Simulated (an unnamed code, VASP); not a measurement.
# SiO2 in two plane-wave programs, part 2 of 2

Wanted: the spread between two codes on one cell, functional and k mesh. The cell is taken from a series of runs on this material, whose earlier steps may have relaxed, scaled, displaced or heated it; both programs get it as it stands.

VASP 6.6.1 and the unnamed code.

So far: The structure; the unnamed code: relaxation of cell and atoms, PBEsol; VASP: relaxation of cell and atoms, PBEsol.

**3. VASP: relaxation of cell and atoms, PBEsol (continued)**

Level of this step: PBEsol; plane waves and PAW (Si, O) (VASP).

Numbers of over 12 decimals in the logs are rounded to 6 here.

OUTCAR, selected parts (step 3):

```text
ion  position               nearest neighbor table
   1  0.000  0.000  0.000-   3 1.62   4 1.62   5 1.62   6 1.62   2 3.09   2 3.09   2 3.09   2 3.09

  LATTYP: Found a body centered tetragonal cell.
 ALAT       =     4.9804460000
 C/A-ratio  =     1.4733764807

 Subroutine GETGRP returns: Found  8 space group operations
 (whereof  4 operations were pure point group operations)

The static configuration has the point symmetry S_4 .
 The point group associated with its full space group is D_2d.

 Found     30 irreducible k-points:

   k-points           NKPTS =     30   k-points in BZ     NKDIM =     30   number of bands    NBANDS=     22

   dimension x,y,z NGX =    42 NGY =   42 NGZ =   42
   dimension x,y,z NGXF=    84 NGYF=   84 NGZF=   84

   ENCUT  =  600.0 eV  44.10 Ry    6.64 a.u.  10.16 10.16 10.16*2*pi/ulx,y,z

   NELECT =      32.0000    total number of electrons

 k-points in reciprocal lattice and weights: Automatic mesh
   0.00000000  0.00000000  0.00000000       0.005
   0.16666667 -0.00000000  0.00000000       0.037
   0.33333333 -0.00000000  0.00000000       0.037
   0.50000000 -0.00000000  0.00000000       0.019
   0.16666667  0.16666667  0.00000000       0.037
   0.33333333  0.16666667  0.00000000       0.074
   0.50000000  0.16666667  0.00000000       0.074
  -0.33333333  0.16666667  0.00000000       0.074
  -0.16666667  0.16666667  0.00000000       0.019
[...]
-0.33333333 -0.33333333  0.33333333       0.009
   0.50000000  0.50000000  0.50000000       0.005

 average (electrostatic) potential at core
       1 -87.7312       2 -87.7312       3 -73.8262       4 -73.8262       5 -73.8262
       6 -73.8262

 E-fermi :   2.3084

 k-point     1 :       0.0000    0.0000    0.0000
  band No.  band energies     occupation
    ...
     12      -2.1892      2.00000
     13      -2.1351      2.00000
     14      -1.2848      2.00000
     15      -0.5958      2.00000
     16      -0.5958      2.00000
     17       5.2126      0.00000
     18       8.0364      0.00000
     19       9.7997      0.00000
     20       9.7997      0.00000
     21       9.9162      0.00000
    ...

 k-point     2 :       0.1667   -0.0000    0.0000
  band No.  band energies     occupation
    ...
     12      -2.1890      2.00000
     13      -2.1440      2.00000
     14      -1.2781      2.00000
     15      -0.6837      2.00000
     16      -0.6449      2.00000
     17       5.6304      0.00000
     18       8.2511      0.00000
     19       9.2620      0.00000
     20       9.7629      0.00000
     21      10.3971      0.00000
    ...

 k-point     3 :       0.3333   -0.0000    0.0000
  band No.  band energies     occupation
    ...
     12      -2.1994      2.00000
     13      -2.1151      2.00000
     14      -1.3462      2.00000
     15      -0.9098      2.00000
     16      -0.7184      2.00000
     17       6.6075      0.00000
     18       8.7215      0.00000
     19       8.8481      0.00000
     20       9.7007      0.00000
     21       9.9428      0.00000
    ...

  Total       -0.0046622     -0.0046622      0.0127129      0.0000000     -0.0000000      0.0000000
  in kB       -0.0819794     -0.0819794      0.2235394      0.0000000     -0.0000000      0.0000000
  external PRESSURE =       0.0198602 kB  Pullay stress =       0.0000000 kB

  energy-cutoff  :      600.00
  volume of cell :       91.12
      direct lattice vectors                 reciprocal lattice vectors
    -2.491155058  2.491155058  3.670607262     0.000000000  0.200710108  0.136217243
     2.491155058 -2.491155058  3.670607262     0.200710108  0.000000000  0.136217243
     2.491155058  2.491155058 -3.670607262     0.200710108  0.200710108  0.000000000

 POSITION                                       TOTAL-FORCE (eV/Angst)
 -----------------------------------------------------------------------------------
      0.00000     -0.00000      0.00000        -0.000000      0.000000      0.000000
      0.00000      2.49116      1.83530        -0.000000      0.000000     -0.000000
      1.24558      2.97360      2.75296        -0.000000     -0.003215     -0.000000
      0.48244      1.24558      0.91765        -0.003215      0.000000     -0.000000
     -1.24558      2.00871      2.75296        -0.000000      0.003215      0.000000
     -0.48244      3.73673      0.91765         0.003215      0.000000      0.000000
 -----------------------------------------------------------------------------------
    total drift:                                0.000001      0.000001      0.000001

  FREE ENERGIE OF THE ION-ELECTRON SYSTEM (eV)
  ---------------------------------------------------
  free  energy   TOTEN  =       -49.3757308213 eV

  energy  without entropy=      -49.3757308213  energy(sigma->0) =      -49.37573082

 reached required accuracy - stopping structural energy minimisation

 total charge
# of ion       s       p       d       tot
------------------------------------------
    1        0.646   0.998   0.000   1.644
    2        0.646   0.998   0.000   1.644
    3        1.541   3.682   0.000   5.223
    4        1.541   3.682   0.000   5.223
    5        1.541   3.682   0.000   5.223
    6        1.541   3.682   0.000   5.223
--------------------------------------------------
tot          7.455  16.726   0.000  24.180

[... 3 further parts left out ...]
```

CONTCAR:

```
SiO2
   1.00000000000000
    -2.4911550577786641    2.4911550577786641    3.6706072618219996
     2.4911550577786641   -2.4911550577786641    3.6706072618219996
     2.4911550577786641    2.4911550577786641   -3.6706072618219996
  Si              O
     2     4
Direct
     0.0000000000000000    0.0000000000000000    0.0000000000000000
     0.7500000000000000    0.2500000000000000    0.5000000000000000
     0.9718306425435587    0.6250000000000000    0.8468306425435587
     0.3750000000000000    0.2218306425435587    0.3468306425435587
     0.7781693574564413    0.1250000000000000    0.1531693574564413
     0.8750000000000000    0.0281693574564413    0.6531693574564413
```

**4. Comparison**

Known differences besides the potentials themselves: fixed occupations in the unnamed code, narrow Gaussian smearing in VASP; the unnamed code makes its cores anew for this functional, VASP keeps those of its PBE data sets; the unnamed code adds a Pulay correction to the stress that steers its cell, VASP none. Total energies have different zeros and are not compared.

Compared:

```csv
quantity,unnamed code,VASP,difference
volume (Å³),91.02,91.12,-0.10 %
"edge a after relaxation, in the typed setting (Å)",5.085,5.088,-0.04 %
```

**5. Results**

| Item | Value |
| --- | --- |
| difference in volume (relaxation of cell and atoms, PBEsol) | -0.10 % |

**Reading.** The difference in volume is -0.10 % (relaxation of cell and atoms, PBEsol), within the 1.2 % picked in this series as the mark of a large difference, as far as the stopping tolerances let one tell. Such differences can come from data sets, numerical settings and the points named under the comparisons, not from the functional's error against experiment.

[Lines on the potential files, build, host, timing and source positions are cut from VASP's logs without a mark.]

[Logs are printed without paths, hosts, clocks, repeated set-up lines and the standing remarks that a program may print on its own settings, such as how far it seeks lower states.]

[Hosts, paths, dates, database ids (printed as entryN), source tags and the programs' standing remarks are cut or masked in the printed files.]

[VASP runs that did not converge can be left out without a line of their own.]
